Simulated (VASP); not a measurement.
# TaSeS (P3m1) in VASP: a series of runs

TaSeS is run at these levels: PBEsol; tasks: single point.

Program: VASP 6.6.1. These are calculated values, not measurements. Logs are shortened: lines on timing, memory, paths and dates and some standing lists are left out, and cuts for length are marked.

## 1. The cell of the first run

The structure is trigonal, space group P3m1 (No. 156). Conventional cell: a = 3.433 Å, b = 3.433 Å, c = 6.400 Å, α = 90.00°, β = 90.00°, γ = 120.00°. Within 3.3 Å of Ta (site symmetry 3m) lie 3 S at 2.49 Å and 3 Se at 2.62 Å. Within 3.5 Å of Se (site symmetry 3m) lie 3 Ta at 2.62 Å and 6 Se at 3.43 Å. S (site symmetry 3m) has 3 Ta at 2.49 Å within 3.3 Å.

## 2. Single point, PBEsol

The input, INCAR:

```
PREC     = Accurate       # precision mode
ENCUT    = 500            # plane-wave cutoff, eV
EDIFF    = 1E-6           # SCF threshold, eV
ISMEAR   = 1              # smearing method
SIGMA    = 0.1            # smearing width, eV
LREAL    = F              # projectors in reciprocal space
LASPH    = T              # aspherical terms in the spheres
NELM     = 120            # most SCF steps
ALGO     = Normal         # electronic algorithm
ISIF     = 2              # what is computed and relaxed
LWAVE    = F              # write WAVECAR
LCHARG   = F              # write CHGCAR
GGA      = PS             # functional
NBANDS   = 18             # bands
GGA_COMPAT= F
```

The input, KPOINTS:

```
Automatic mesh
0
Gamma
  6 6 3
```

The input, POSCAR:

```
TaSeS
1.0
    3.4333280000      0.0000000000      0.0000000000
   -1.7166640000      2.9733492675      0.0000000000
    0.0000000000      0.0000000000      6.3999500000
Ta Se S
1 1 1
Direct
    0.0000000000      0.0000000000      0.0106000000
    0.6666666667      0.3333333333      0.7439100000
    0.3333333333      0.6666666667      0.2454900000
```

Potentials or basis: VASP PAW PBE potentials, release 64 (Ta_pv, Se, S).

On the command line:

```console
> cat potpaw_PBE.64/Ta_pv/POTCAR potpaw_PBE.64/Se/POTCAR potpaw_PBE.64/S/POTCAR > POTCAR
> mpirun -np 1 vasp_std > vasp.out
```

OUTCAR:

```text
PREC = Accurate
   ENCUT = 500
   EDIFF = 1E-6
   ISMEAR = 1
   LREAL = F
   LASPH = T
   NELM = 120
   ISIF = 2
   GGA = PS

 ion  position               nearest neighbor table
   1  0.000  0.000  0.011-   3 2.49   3 2.49   3 2.49   2 2.62   2 2.62   2 2.62
   2  0.667  0.333  0.744-   1 2.62   1 2.62   1 2.62
   3  0.333  0.667  0.245-   1 2.49   1 2.49   1 2.49

  LATTYP: Found a hexagonal cell.
 ALAT       =     3.4333280000
 C/A-ratio  =     1.8640660024

  Lattice vectors:

 A1 = (   3.4333280000,   0.0000000000,   0.0000000000)
 A2 = (  -1.7166640000,   2.9733492675,   0.0000000000)
 A3 = (   0.0000000000,   0.0000000000,   6.3999500000)

Analysis of symmetry for initial positions (statically):
=====================================================================
 Subroutine PRICEL returns:
 Original cell was already a primitive cell.

 Routine SETGRP: Setting up the symmetry group for a
 hexagonal supercell.

 Subroutine GETGRP returns: Found  6 space group operations
 (whereof  6 operations were pure point group operations)
 out of a pool of 24 trial point group operations.

The static configuration has the point symmetry C_3v.

Analysis of symmetry for dynamics (positions and initial velocities):
=====================================================================
 Subroutine PRICEL returns:
 Original cell was already a primitive cell.

 Routine SETGRP: Setting up the symmetry group for a
 hexagonal supercell.

 Subroutine GETGRP returns: Found  6 space group operations
 (whereof  6 operations were pure point group operations)
 out of a pool of 24 trial point group operations.

The dynamic configuration has the point symmetry C_3v.

 Subroutine INISYM returns: Found  6 space group operations
 (whereof  6 operations are pure point group operations),
 and found     1 'primitive' translations

----------------------------------------------------------------------------------------

                                     Primitive cell

  volume of cell :      65.3338

  direct lattice vectors                    reciprocal lattice vectors
     3.433328000  0.000000000  0.000000000     0.291262588  0.168160534  0.000000000
    -1.716664000  2.973349268  0.000000000     0.000000000  0.336321068  0.000000000
     0.000000000  0.000000000  6.399950000     0.000000000  0.000000000  0.156251221
[... 75 lines left out ...]
   LASPH  =      T    aspherical Exc in radial PAW
   ENCUT  =  500.0 eV  36.75 Ry    6.06 a.u.   6.26  6.26 11.67*2*pi/ulx,y,z
   NELM   =    120;   NELMIN=  2; NELMDL= -5     # of ELM steps
   EDIFF  = 0.1E-05   stopping-criterion for ELM
   LREAL  =      F    real-space projection
   EDIFFG = 0.1E-04   stopping-criterion for IOM
   NSW    =      0    number of steps for IOM
   IBRION =     -1    ionic relax: 0-MD 1-quasi-New 2-CG
   NFREE  =      0    steps in history (QN), initial steepest desc. (CG)
   ISIF   =      2    stress and relaxation
   ISYM   =      2    0-nonsym 1-usesym 2-fastsym
   POTIM  = 0.5000    time-step for ionic-motion
   TEBEG  =    0.0;   TEEND  =   0.0 temperature during run
   PSTRESS=    0.0 pullay stress
   NELECT =      23.0000    total number of electrons
   NUPDOWN=      -1.0000    fix difference up-down
   EMIN   =  10.00;   EMAX   =-10.00  energy-range for DOS
   EFERMI =   0.00;   METHOD = LEGACY
   ISMEAR =     1;   SIGMA  =   0.10  broadening in eV -4-tet -1-fermi 0-gaus
   EFERMI_NEDOS =   21; number of points for ismear=-14 and -15
   IALGO  =     38    algorithm
   IMIX   =      4    mixing-type and parameters
     AMIX     =   0.40;   BMIX     =  1.00
     AMIX_MAG =   1.60;   BMIX_MAG =  1.00
  volume/ion in A,a.u.               =      21.78       146.96
  Fermi-wavevector in a.u.,A,eV,Ry     =   1.155948  2.184424 18.180309  1.336215
  Thomas-Fermi vector in A             =   2.292572
   LORBIT       =      0    0 simple, 1 ext, 2 COOP (PROOUT), +10 PAW based schemes
   GGA     = PS    functional components
   LHFCALC =     F    Hartree Fock is set to
   AEXX    =    0.0000 exact exchange contribution
   IVDW    =     0    specifies the selected vdW correction
   LEPSILON=     F    determine dielectric tensor
   LRPA    =     F    only Hartree local field effects (RPA)
 non-spin polarized calculation
 Methfessel and Paxton  Order N= 1 SIGMA  =   0.10
  energy-cutoff  :      500.00
  volume of cell :       65.33
 maximum number of plane-waves:      1671
 NGX is ok and might be reduce to    28
   NGX = 13   NGY = 13   NGZ = 23

 number of electron      23.0000002 magnetization

 Free energy of the ion-electron system (eV)
  ---------------------------------------------------
  ext. energy  EPLUGINS =         0.00000000
  ---------------------------------------------------
  free energy    TOTEN  =       -23.54517800 eV

  energy without entropy =      -23.54381071  energy(sigma->0) =      -23.54472224

 E-fermi :   4.4600     XC(G=0): -10.2431

 val. band max:        4.4383042116   @ k =   0.1667   0.0000   0.3333
 cond. band min:       4.5337929125   @ k =   0.1667   0.1667   0.0000
 fundamental gap:      0.0954887010
 Fermi energy:         4.4600458044

 k-point     1 :       0.0000    0.0000    0.0000
  band No.  band energies     occupation
      1     -30.8335      2.00000
      2     -30.8335      2.00000
      3     -30.8089      2.00000
      4     -10.2422      2.00000
      5      -8.7287      2.00000
      6      -2.1145      2.00000
[... 334 lines left out ...]
      5      -8.2819      2.00000
      6      -0.7856      2.00000
[... 10 lines left out ...]
     17      10.4437      0.00000
     18      12.0804      0.00000

------------------------ aborting loop because EDIFF is reached ----------------------------------------

  FORCE on cell =-STRESS in cart. coord.  units (eV):
  Direction    XX          YY          ZZ          XY          YZ          ZX
  --------------------------------------------------------------------------------------
  -------------------------------------------------------------------------------------
  Total       -1.6394133     -1.6394133     -1.7651724      0.0000000      0.0000000      0.0000000
  in kB      -40.2032576    -40.2032576    -43.2872418      0.0000000      0.0000000      0.0000000
  external PRESSURE =     -41.2312523 kB  Pullay stress =       0.0000000 kB

 VOLUME and BASIS-vectors are now :
 -----------------------------------------------------------------------------
  energy-cutoff  :      500.00
  volume of cell :       65.33
      direct lattice vectors                 reciprocal lattice vectors
     3.433328000  0.000000000  0.000000000     0.291262588  0.168160534  0.000000000
    -1.716664000  2.973349268  0.000000000     0.000000000  0.336321068  0.000000000
     0.000000000  0.000000000  6.399950000     0.000000000  0.000000000  0.156251221

 POSITION                                       TOTAL-FORCE (eV/Angst)
 -----------------------------------------------------------------------------------
      0.00000      0.00000      0.06784        -0.000000     -0.000000     -0.114361
      1.71666      0.99112      4.76099        -0.000000     -0.000000      0.441552
     -0.00000      1.98223      1.57112         0.000000      0.000000     -0.327191
 -----------------------------------------------------------------------------------
    total drift:                               -0.000000     -0.000000     -0.000076

  FREE ENERGIE OF THE ION-ELECTRON SYSTEM (eV)
  ---------------------------------------------------
  free  energy   TOTEN  =       -23.5451780001 eV

  energy  without entropy=      -23.5438107102  energy(sigma->0) =      -23.54472224
```

It took 23 s on 1 thread of Intel Xeon 8481C, shared host; peak memory 0.19 GiB.

Results:

- Free energy: -23.5452 eV
- Pressure: -4.1 GPa
- Largest force: 0.442 eV/Å
- Band gap on the k mesh: zero (an odd number of electrons rules out a gap without spin polarisation)

Forces on the atoms (eV/Å):
```
Ta   0.000  0.000 -0.114
Se   0.000  0.000  0.442
S    0.000  0.000 -0.327
```

Caveat: the cell stands under tension; the PAW data sets were made with another functional, which shifts forces and pressure a little; spin-orbit coupling is left out, which moves the levels of the heavy elements; this functional lacks dispersion, which binds layers or chains, so the pressure and a relaxed spacing across them are unreliable; an odd number of electrons without spin polarisation forces a metal; a magnetic or distorted state may lie lower.

## 3. Single point, PBEsol

The input, INCAR:

```
PREC = Accurate
ENCUT = 500
EDIFF = 1E-6
ISMEAR = 1
SIGMA = 0.1
LREAL = F
LASPH = T
NELM = 120
ALGO = Normal
ISIF = 2
LWAVE = F
LCHARG = F
GGA = PS
NBANDS = 18
GGA_COMPAT = F
```

The input, KPOINTS:

```
regular mesh
0
Gamma
  3 3 2
```

POSCAR is that of step 2.

Potentials or basis: VASP PAW PBE potentials, release 64 (Ta_pv, Se, S).

On the command line:

```console
> cat potpaw_PBE.64/Ta_pv/POTCAR potpaw_PBE.64/Se/POTCAR potpaw_PBE.64/S/POTCAR > POTCAR
> mpirun -np 1 vasp_std > vasp.out
```

Wall time 7.4 s (1 thread of Intel Xeon 8481C, shared host); peak memory 0.18 GiB.

Results (log left out):

```
Free energy            : -23.5061 eV
Pressure               : -4.7 GPa
Largest force          : 0.307 eV/Å
Band gap on the k mesh : zero (an odd number of electrons rules out a gap without spin polarisation)
```

Forces in eV/Å, atoms in the order of the input:
```
Ta   0.000  0.000  0.123
Se   0.000  0.000  0.184
S    0.000  0.000 -0.307
```

Stress tensor (GPa, compression positive):
```
-6.18  0.00  0.00
 0.00 -6.18  0.00
 0.00  0.00 -1.79
```

Levels at points of the mesh, in eV from the Fermi level:
```
           k point  band 7  band 8  band 9  band 10  band 11  band 12  band 13  band 14  band 15  band 16
(0.00, 0.00, 0.00)   -3.10   -3.10   -1.16     0.10     0.10     0.39     0.59     0.59     4.17     4.17
(0.00, 0.00, 0.50)   -3.08   -3.08   -3.06     0.00     0.00     0.58     0.58     1.17     4.43     4.43
```

Caveat: the k points lie up to 0.70 Å⁻¹ apart, too coarse for converged energies and pressures of a metal; the PAW data sets were made with another functional, which shifts forces and pressure a little; spin-orbit coupling is left out, which moves the levels of the heavy elements; this functional lacks dispersion, which binds layers or chains, so the pressure and a relaxed spacing across them are unreliable; an odd number of electrons without spin polarisation forces a metal; a magnetic or distorted state may lie lower.

## 4. Single point, PBEsol

The input, INCAR:

```
ALGO = Normal
EDIFF = 1E-6
ENCUT = 500
GGA = PS
GGA_COMPAT = False
ISIF = 2
ISMEAR = 1
LASPH = True
LCHARG = False
LREAL = False
LWAVE = False
NBANDS = 18
NELM = 120
PREC = Accurate
SIGMA = 0.1
```

The input, KPOINTS:

```
k-points
0
Gamma
  5 5 2
```

POSCAR is that of step 3.

On the command line:

```console
> cat potpaw_PBE.64/Ta_pv/POTCAR potpaw_PBE.64/Se/POTCAR potpaw_PBE.64/S/POTCAR > POTCAR
> mpirun -np 1 vasp_std > vasp.out
```

It took 10 s on 1 thread of Intel Xeon 8481C, shared host; peak memory 0.18 GiB.

Results (log left out):

- Free energy: -23.5650 eV
- Pressure: -3.9 GPa
- Largest force: 0.584 eV/Å
- Band gap on the k mesh: zero (an odd number of electrons rules out a gap without spin polarisation)

Forces in eV/Å, atoms in the order of the input:
```
Ta   0.000  0.000 -0.303
Se   0.000  0.000  0.584
S    0.000  0.000 -0.282
```

Stress tensor (GPa, compression positive):
```
-3.81  0.00  0.00
 0.00 -3.81  0.00
 0.00  0.00 -3.96
```

Levels at points of the mesh, in eV from the Fermi level:
```csv
k point,band 7,band 8,band 9,band 10,band 11,band 12,band 13,band 14,band 15,band 16
"(0.00, 0.00, 0.00)",-3.54,-3.54,-1.55,-0.25,-0.25,-0.05,0.12,0.12,3.75,3.75
"(0.00, 0.00, 0.50)",-3.52,-3.52,-3.45,-0.35,-0.35,0.11,0.11,0.74,4.01,4.01
```

Caveat: the k points lie up to 0.49 Å⁻¹ apart, too coarse for converged energies and pressures of a metal; the PAW data sets were made with another functional, which shifts forces and pressure a little; spin-orbit coupling is left out, which moves the levels of the heavy elements; this functional lacks dispersion, which binds layers or chains, so the pressure and a relaxed spacing across them are unreliable; an odd number of electrons without spin polarisation forces a metal; a magnetic or distorted state may lie lower.

## 5. Single point, PBEsol

The input, INCAR:

```
PREC = Accurate
ENCUT = 500
EDIFF = 1E-6
ISMEAR = 1
SIGMA = 0.1
LREAL = False
LASPH = True
NELM = 120
ALGO = Normal
ISIF = 2
LWAVE = False
LCHARG = False
GGA = PS
NBANDS = 18
GGA_COMPAT = False
```

The input, KPOINTS:

```
Automatic mesh
0
Gamma
  7 7 3
```

POSCAR is that of step 4.

On the command line:

```console
> cat potpaw_PBE.64/Ta_pv/POTCAR potpaw_PBE.64/Se/POTCAR potpaw_PBE.64/S/POTCAR > POTCAR
> mpirun -np 1 vasp_std > vasp.out
```

It took 26 s on 1 thread of Intel Xeon 8481C, shared host; peak memory 0.19 GiB.

Results (log left out):

| Property | Result |
| --- | --- |
| Free energy | -23.5564 eV |
| Pressure | -4.4 GPa |
| Largest force | 0.351 eV/Å |
| Band gap on the k mesh | zero (an odd number of electrons rules out a gap without spin polarisation) |

Forces in eV/Å, atoms in the order of the input:
```
Ta   0.000  0.000 -0.051
Se   0.000  0.000  0.351
S    0.000  0.000 -0.300
```

Stress tensor (GPa, compression positive):
```
-4.55  0.00  0.00
 0.00 -4.55  0.00
 0.00  0.00 -4.09
```

Levels at points of the mesh, in eV from the Fermi level:
```tsv
k point	band 9	band 10	band 11	band 12	band 13	band 14	band 15	band 16
(0.00, 0.00, 0.00)	-1.55	-0.26	-0.26	-0.05	0.13	0.13	3.75	3.75
```

Caveat: the cell stands under tension; the PAW data sets were made with another functional, which shifts forces and pressure a little; spin-orbit coupling is left out, which moves the levels of the heavy elements; this functional lacks dispersion, which binds layers or chains, so the pressure and a relaxed spacing across them are unreliable; an odd number of electrons without spin polarisation forces a metal; a magnetic or distorted state may lie lower.

(Continued in part 2 of 2.)

The gap in the log of VASP goes by the Fermi energy; the results here count the filled bands.